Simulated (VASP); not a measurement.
# Hf3Ti: structure and properties in VASP, part 2 of 6

Wanted: the relaxed cell of Hf3Ti and its properties. The cell is invented: other elements were put on sites of a known structure type. It may not be a known or stable phase.

VASP 6.6.1, plane waves and PAW; the level of theory is named at each step.

Still holding for the runs below: The k-mesh is coarse for a metal.

So far. Step 2 (Rough relaxation of the start cell): It ends with a largest force of 0.028 eV/Å and a pressure of -0.13 GPa. The relaxed cell has a = 3.106, c = 9.745 Å (conventional setting).

## 3. Full relaxation (PBEsol)

Level of this step: PBEsol; plane waves and PAW (Hf_pv, Ti_sv); invented cell (VASP).

Properties are meant for the cell that this level of theory prefers, so cell and atoms are relaxed first (ISIF = 3) until forces and stress are small; EDIFFG sets the threshold.

The input, INCAR:

```
SYSTEM = Hf3Ti
PREC = Accurate
ENCUT = 400
EDIFF = 1E-06
NELM = 100
ISMEAR = 1
SIGMA = 0.2
LREAL = .FALSE.
ALGO = Normal
GGA = PS
NBANDS = 27
LORBIT = 11
LWAVE = .FALSE.
LCHARG = .FALSE.
KPAR = 2
IBRION = 2
NSW = 60
ISIF = 3
EDIFFG = -0.01
```

The input, POSCAR:

```
Hf3Ti
1.0
    3.1059188018      0.0000000000      0.0000000000
   -1.5529593958      2.6898045854      0.0000000000
    0.0000000000      0.0000000000      9.7453251750
Hf Ti
3 1
Direct
    0.3333333300      0.6666666700      0.5000000000
    0.0000000000      0.0000000000      0.7590674115
    0.0000000000      0.0000000000      0.2409325885
    0.3333333300      0.6666666700      0.0000000000
```

The input, KPOINTS:

```
Automatic mesh
0
Gamma
7 7 2
0 0 0
```

PAW data sets: Hf_pv and Ti_sv (PBE family, release 64).

On the command line:

```console
mpirun -np 2 vasp_std
```

The log of the run:

```text
[banner, memory and clock lines left out]
running    2 mpi-ranks, on    1 nodes
 distrk:  each k-point on    1 cores,    2 groups
 distr:  one band on    1 cores,    1 groups

 POSCAR found type information on POSCAR HfTi
 POSCAR found :  2 types and       4 ions
 [... a notice as in an earlier step ...]

 LDA part: xc-table for (Slater+PW92), standard interpolation
 POSCAR, INCAR and KPOINTS ok, starting setup
 FFT: planning ... GRIDC
 FFT: planning ... GRID_SOFT
 FFT: planning ... GRID
 WAVECAR not read
 entering main loop
       N       E                     dE             d eps       ncg     rms          rms(c)
DAV:   1     0.265832629051E+03    0.26583E+03   -0.20145E+04   864   0.135E+03
DAV:   2    -0.138716027355E+02   -0.27970E+03   -0.27412E+03   899   0.391E+02
DAV:   3    -0.405011797173E+02   -0.26630E+02   -0.25770E+02  1496   0.866E+01
DAV:   4    -0.424616248433E+02   -0.19604E+01   -0.19405E+01  1170   0.182E+01
DAV:   5    -0.425364396502E+02   -0.74815E-01   -0.74343E-01  1268   0.343E+00    0.905E+01
DAV:   6    -0.436313705397E+02   -0.10949E+01   -0.36142E+01  1243   0.381E+01    0.269E+01
DAV:   7    -0.645433506984E+02   -0.20912E+02   -0.44726E+02  1328   0.908E+01    0.633E+01
DAV:   8    -0.543183849797E+02    0.10225E+02   -0.44026E+01  1000   0.213E+01    0.476E+01
DAV:   9    -0.471715286092E+02    0.71469E+01   -0.76230E+00  1310   0.130E+01    0.313E+01
DAV:  10    -0.420992734608E+02    0.50723E+01   -0.81363E+00  1386   0.123E+01    0.175E+01
DAV:  11    -0.407663616648E+02    0.13329E+01   -0.16982E+00  1397   0.118E+01    0.136E+01
DAV:  12    -0.405391254095E+02    0.22724E+00   -0.17847E-01  1240   0.292E+00    0.122E+01
DAV:  13    -0.405716817343E+02   -0.32556E-01   -0.79277E-03  1097   0.673E-01    0.123E+01
DAV:  14    -0.405886184289E+02   -0.16937E-01   -0.60175E-04  1231   0.185E-01    0.124E+01
DAV:  15    -0.397108145052E+02    0.87780E+00   -0.57388E+00  1252   0.178E+01    0.400E+00
DAV:  16    -0.397062896142E+02    0.45249E-02   -0.69237E-01  1177   0.406E+00    0.242E+00
DAV:  17    -0.396986059926E+02    0.76836E-02   -0.86414E-02  1125   0.154E+00    0.169E+00
DAV:  18    -0.397035708125E+02   -0.49648E-02   -0.18478E-02  1160   0.773E-01    0.113E+00
DAV:  19    -0.396978702552E+02    0.57006E-02   -0.28433E-02  1204   0.902E-01    0.994E-01
DAV:  20    -0.396978929830E+02   -0.22728E-04   -0.36337E-03  1392   0.302E-01    0.107E+00
DAV:  21    -0.396966142399E+02    0.12787E-02   -0.88021E-03  1130   0.575E-01    0.335E-01
DAV:  22    -0.396962022040E+02    0.41204E-03   -0.21436E-03  1156   0.302E-01    0.119E-01
DAV:  23    -0.396963046901E+02   -0.10249E-03   -0.66342E-04  1261   0.134E-01    0.233E-01
DAV:  24    -0.396961982964E+02    0.10639E-03   -0.91861E-04  1143   0.174E-01    0.922E-02
DAV:  25    -0.396962218667E+02   -0.23570E-04   -0.99354E-05  1333   0.551E-02    0.856E-02
DAV:  26    -0.396961996253E+02    0.22241E-04   -0.39697E-05  1202   0.383E-02    0.453E-02
DAV:  27    -0.396961903784E+02    0.92469E-05   -0.25651E-05  1173   0.251E-02    0.190E-02
DAV:  28    -0.396961889092E+02    0.14692E-05   -0.95842E-06  1120   0.151E-02    0.151E-02
DAV:  29    -0.396961887923E+02    0.11695E-06   -0.26900E-07   567   0.351E-03
   1 F= -.39696189E+02 E0= -.39696280E+02  d E =-.396962E+02
 curvature:   0.00 expect dE= 0.000E+00 dE for cont linesearch  0.000E+00
 trial: gam= 0.00000 g(F)=  0.137E-03 g(S)=  0.192E-02 ort = 0.000E+00 (trialstep = 0.100E+01)
 search vector abs. value=  0.205E-02
 bond charge predicted
       N       E                     dE             d eps       ncg     rms          rms(c)
DAV:   1    -0.397068890915E+02   -0.10700E-01   -0.40621E-01   890   0.551E+00    0.138E+00
DAV:   2    -0.397130181003E+02   -0.61290E-02   -0.17611E-01  1183   0.228E+00    0.168E+00
DAV:   3    -0.397012172554E+02    0.11801E-01   -0.16487E-01  1153   0.159E+00    0.840E-01
DAV:   4    -0.396971965019E+02    0.40208E-02   -0.23743E-02  1264   0.754E-01    0.281E-01
DAV:   5    -0.396970621927E+02    0.13431E-03   -0.18793E-03  1249   0.200E-01    0.161E-01
DAV:   6    -0.396970932040E+02   -0.31011E-04   -0.62998E-04  1351   0.134E-01    0.126E-01
DAV:   7    -0.396970620243E+02    0.31180E-04   -0.50430E-04  1429   0.114E-01    0.467E-02
DAV:   8    -0.396970686918E+02   -0.66675E-05   -0.12014E-04  1143   0.456E-02    0.261E-02
DAV:   9    -0.396970674129E+02    0.12789E-05   -0.52195E-06   891   0.123E-02    0.185E-02
DAV:  10    -0.396970666899E+02    0.72298E-06   -0.21502E-06   856   0.106E-02
   2 F= -.39697067E+02 E0= -.39697742E+02  d E =-.877898E-03
[... from here on, the cycles between the ionic steps are left out ...]
   3 F= -.39697081E+02 E0= -.39697675E+02  d E =-.892359E-03
   4 F= -.39697530E+02 E0= -.39698571E+02  d E =-.449173E-03
   5 F= -.39697533E+02 E0= -.39698549E+02  d E =-.452074E-03
   6 F= -.39697533E+02 E0= -.39698528E+02  d E =-.451349E-03
   7 F= -.39697533E+02 E0= -.39698534E+02  d E =-.451596E-03
   8 F= -.39697551E+02 E0= -.39698496E+02  d E =-.184023E-04
   9 F= -.39697534E+02 E0= -.39698319E+02  d E =-.878493E-06
  10 F= -.39697558E+02 E0= -.39698425E+02  d E =-.249554E-04
  11 F= -.39697558E+02 E0= -.39698459E+02  d E =-.252126E-04
 curvature:  -0.52 expect dE=-0.155E-04 dE for cont linesearch -0.143E-06
 trial: gam= 1.12513 g(F)=  0.447E-05 g(S)=  0.251E-04 ort =-0.261E-05 (trialstep = 0.506E+00)
 search vector abs. value=  0.553E-04
 bond charge predicted
       N       E                     dE             d eps       ncg     rms          rms(c)
DAV:   1    -0.396975960750E+02   -0.37952E-04   -0.30636E-03   888   0.395E-01    0.104E-01
DAV:   2    -0.396977290837E+02   -0.13301E-03   -0.17111E-03  1199   0.207E-01    0.176E-01
DAV:   3    -0.396975775974E+02    0.15149E-03   -0.14246E-03  1156   0.152E-01    0.512E-02
DAV:   4    -0.396975662117E+02    0.11386E-04   -0.74369E-05  1240   0.456E-02    0.848E-03
DAV:   5    -0.396975660993E+02    0.11243E-06   -0.46416E-06   899   0.110E-02
  12 F= -.39697566E+02 E0= -.39698462E+02  d E =-.813919E-05
 trial-energy change:   -0.000008  1 .order   -0.000010   -0.000013   -0.000007
 step:   0.9866(harm=  0.9866)  dis= 0.00104  next Energy=   -39.697571 (dE=-0.131E-04)
 reached required accuracy - stopping structural energy minimisation
```

The job ended after 43 s (2 MPI ranks of Intel Xeon 6975P-C (Granite Rapids), shared host; peak memory 0.33 GiB).

From OUTCAR (step 3):

```text
  LATTYP: Found a hexagonal cell.
 ALAT       =     3.1059188018
 C/A-ratio  =     3.1376625717

The static configuration has the point symmetry D_3h.

 Found     16 irreducible k-points:

   k-points           NKPTS =     16   k-points in BZ     NKDIM =     16   number of bands    NBANDS=     27

   dimension x,y,z NGX =    20 NGY =   20 NGZ =   64
   dimension x,y,z NGXF=    40 NGYF=   40 NGZF=  128

   ENCUT  =  400.0 eV  29.40 Ry    5.42 a.u.   5.06  5.06 15.89*2*pi/ulx,y,z

   NELECT =      42.0000    total number of electrons

 E-fermi :   5.7947

 k-point     1 :       0.0000    0.0000    0.0000
  band No.  band energies     occupation
    ...
     15       0.1639      2.00000
     16       0.7687      2.00000
     17       2.3489      2.00000
     18       5.7625      1.26908
     19       5.8407      0.62253
     20       6.3376     -0.00084
     21       6.3376     -0.00084
     22       6.5691     -0.00000
     23       6.5691     -0.00000
     24       6.6821     -0.00000
    ...

 k-point     2 :       0.1429   -0.0000    0.0000
  band No.  band energies     occupation
    ...
     17       2.8387      2.00000
     18       5.3864      2.01395
     19       5.3911      2.01507
     20       5.7584      1.30176
     21       5.8358      0.66054
     22       6.3803     -0.00028
     23       6.5817     -0.00000
     24       6.6483     -0.00000
     25       6.7661     -0.00000
     26       7.0249     -0.00000
    ...

  Total        0.0050020      0.0050020      0.0183706      0.0000000      0.0000000      0.0000000
  in kB        0.0981951      0.0981951      0.3606385      0.0000000      0.0000000      0.0000000
  external PRESSURE =       0.1856762 kB  Pullay stress =       0.0000000 kB

  energy-cutoff  :      400.00
  volume of cell :       81.61
      direct lattice vectors                 reciprocal lattice vectors
     3.100763867 -0.000000000  0.000000000     0.322501178  0.186196141 -0.000000000
    -1.550381928  2.685340281  0.000000000     0.000000000  0.372392284 -0.000000000
     0.000000000  0.000000000  9.801514845    -0.000000000 -0.000000000  0.102025046

 POSITION                                       TOTAL-FORCE (eV/Angst)
 -----------------------------------------------------------------------------------
     -0.00000      1.79023      4.90076        -0.000000      0.000000      0.000000
      0.00000      0.00000      7.44526         0.000000     -0.000000      0.003902
      0.00000      0.00000      2.35626         0.000000     -0.000000     -0.003902
     -0.00000      1.79023      9.80151         0.000000     -0.000000      0.000000
 -----------------------------------------------------------------------------------
    total drift:                                0.000034     -0.000020     -0.000000

  FREE ENERGIE OF THE ION-ELECTRON SYSTEM (eV)
  ---------------------------------------------------
  free  energy   TOTEN  =       -39.6975660993 eV

  energy  without entropy=      -39.7002529940  energy(sigma->0) =      -39.69846173

 total charge
# of ion       s       p       d       tot
------------------------------------------
    1        0.407   6.406   1.628   8.441
    2        0.411   6.416   1.624   8.450
    3        0.411   6.416   1.624   8.450
    4        2.234   6.112   1.862  10.209
--------------------------------------------------
tot          3.463  25.350   6.738  35.550

[... 2 parts as in an earlier step ...]

[... 7 further parts left out ...]
```

Relaxation path:

| step | energy less that of the first step (eV) | largest force (eV/Å) | pressure (GPa) | volume (Å³) |
| --- | --- | --- | --- | --- |
| 1 | 0.0000 | 0.0377 | 0.28 | 81.42 |
| 2 | -0.0009 | 0.0248 | -0.34 | 81.84 |
| 3 | -0.0009 | 0.0268 | -0.26 | 81.79 |
| 4 | -0.0013 | 0.0134 | -0.01 | 81.61 |
| 5 | -0.0013 | 0.0150 | 0.00 | 81.62 |
| 6 | -0.0013 | 0.0156 | -0.01 | 81.63 |
| 7 | -0.0013 | 0.0152 | -0.02 | 81.63 |
| 8 | -0.0014 | 0.0107 | -0.01 | 81.61 |
| 9 | -0.0013 | 0.0019 | 0.08 | 81.55 |
| 10 | -0.0014 | 0.0062 | 0.11 | 81.58 |
| 11 | -0.0014 | 0.0068 | 0.05 | 81.59 |
| 12 | -0.0014 | 0.0039 | 0.02 | 81.61 |

| conventional cell, symmetrised | before | after | change |
| --- | --- | --- | --- |
| a (Å) | 3.106 | 3.101 | -0.2 % |
| b (Å) | 3.106 | 3.101 | -0.2 % |
| c (Å) | 9.745 | 9.802 | +0.6 % |
| volume (Å³/atom) | 20.35 | 20.40 | +0.2 % |

The relaxed structure:

```xyz
4
Lattice="3.1008 0.0000 0.0000 -1.5504 2.6853 0.0000 0.0000 0.0000 9.8015" Properties=species:S:1:pos:R:3 pbc="T T T"
Hf    0.0000    1.7902    4.9008
Hf    0.0000    0.0000    7.4453
Hf    0.0000    0.0000    2.3563
Ti    0.0000    1.7902    0.0000
```

This step gave:

| Item | Value |
| --- | --- |
| irreducible k-points | 16 |
| free energy (TOTEN) | -39.70 eV |
| energy at zero smearing | -39.70 eV |
| Fermi energy | 5.795 eV |
| pressure | 0.01857 GPa |
| SCF cycles over all ionic steps | 98 |

It ends with a largest force of 0.004 eV/Å and a pressure of 0.02 GPa.

(Continued in part 3 of 6.)

[Lines on the potential files, build, host, timing and source positions are cut from VASP's logs without a mark.]

[Logs are printed without paths, hosts, clocks, repeated set-up lines and the standing remarks that a program may print on its own settings, such as how far it seeks lower states.]

[Hosts, paths, dates, database ids (printed as entryN), source tags and the programs' standing remarks are cut or masked in the printed files.]

[A measured line is paired with the nearest computed mode of its activity, which favours agreement.]

[In band tables of VASP the shares of atoms and orbitals are scaled to a sum of 1 inside the atoms' spheres.]
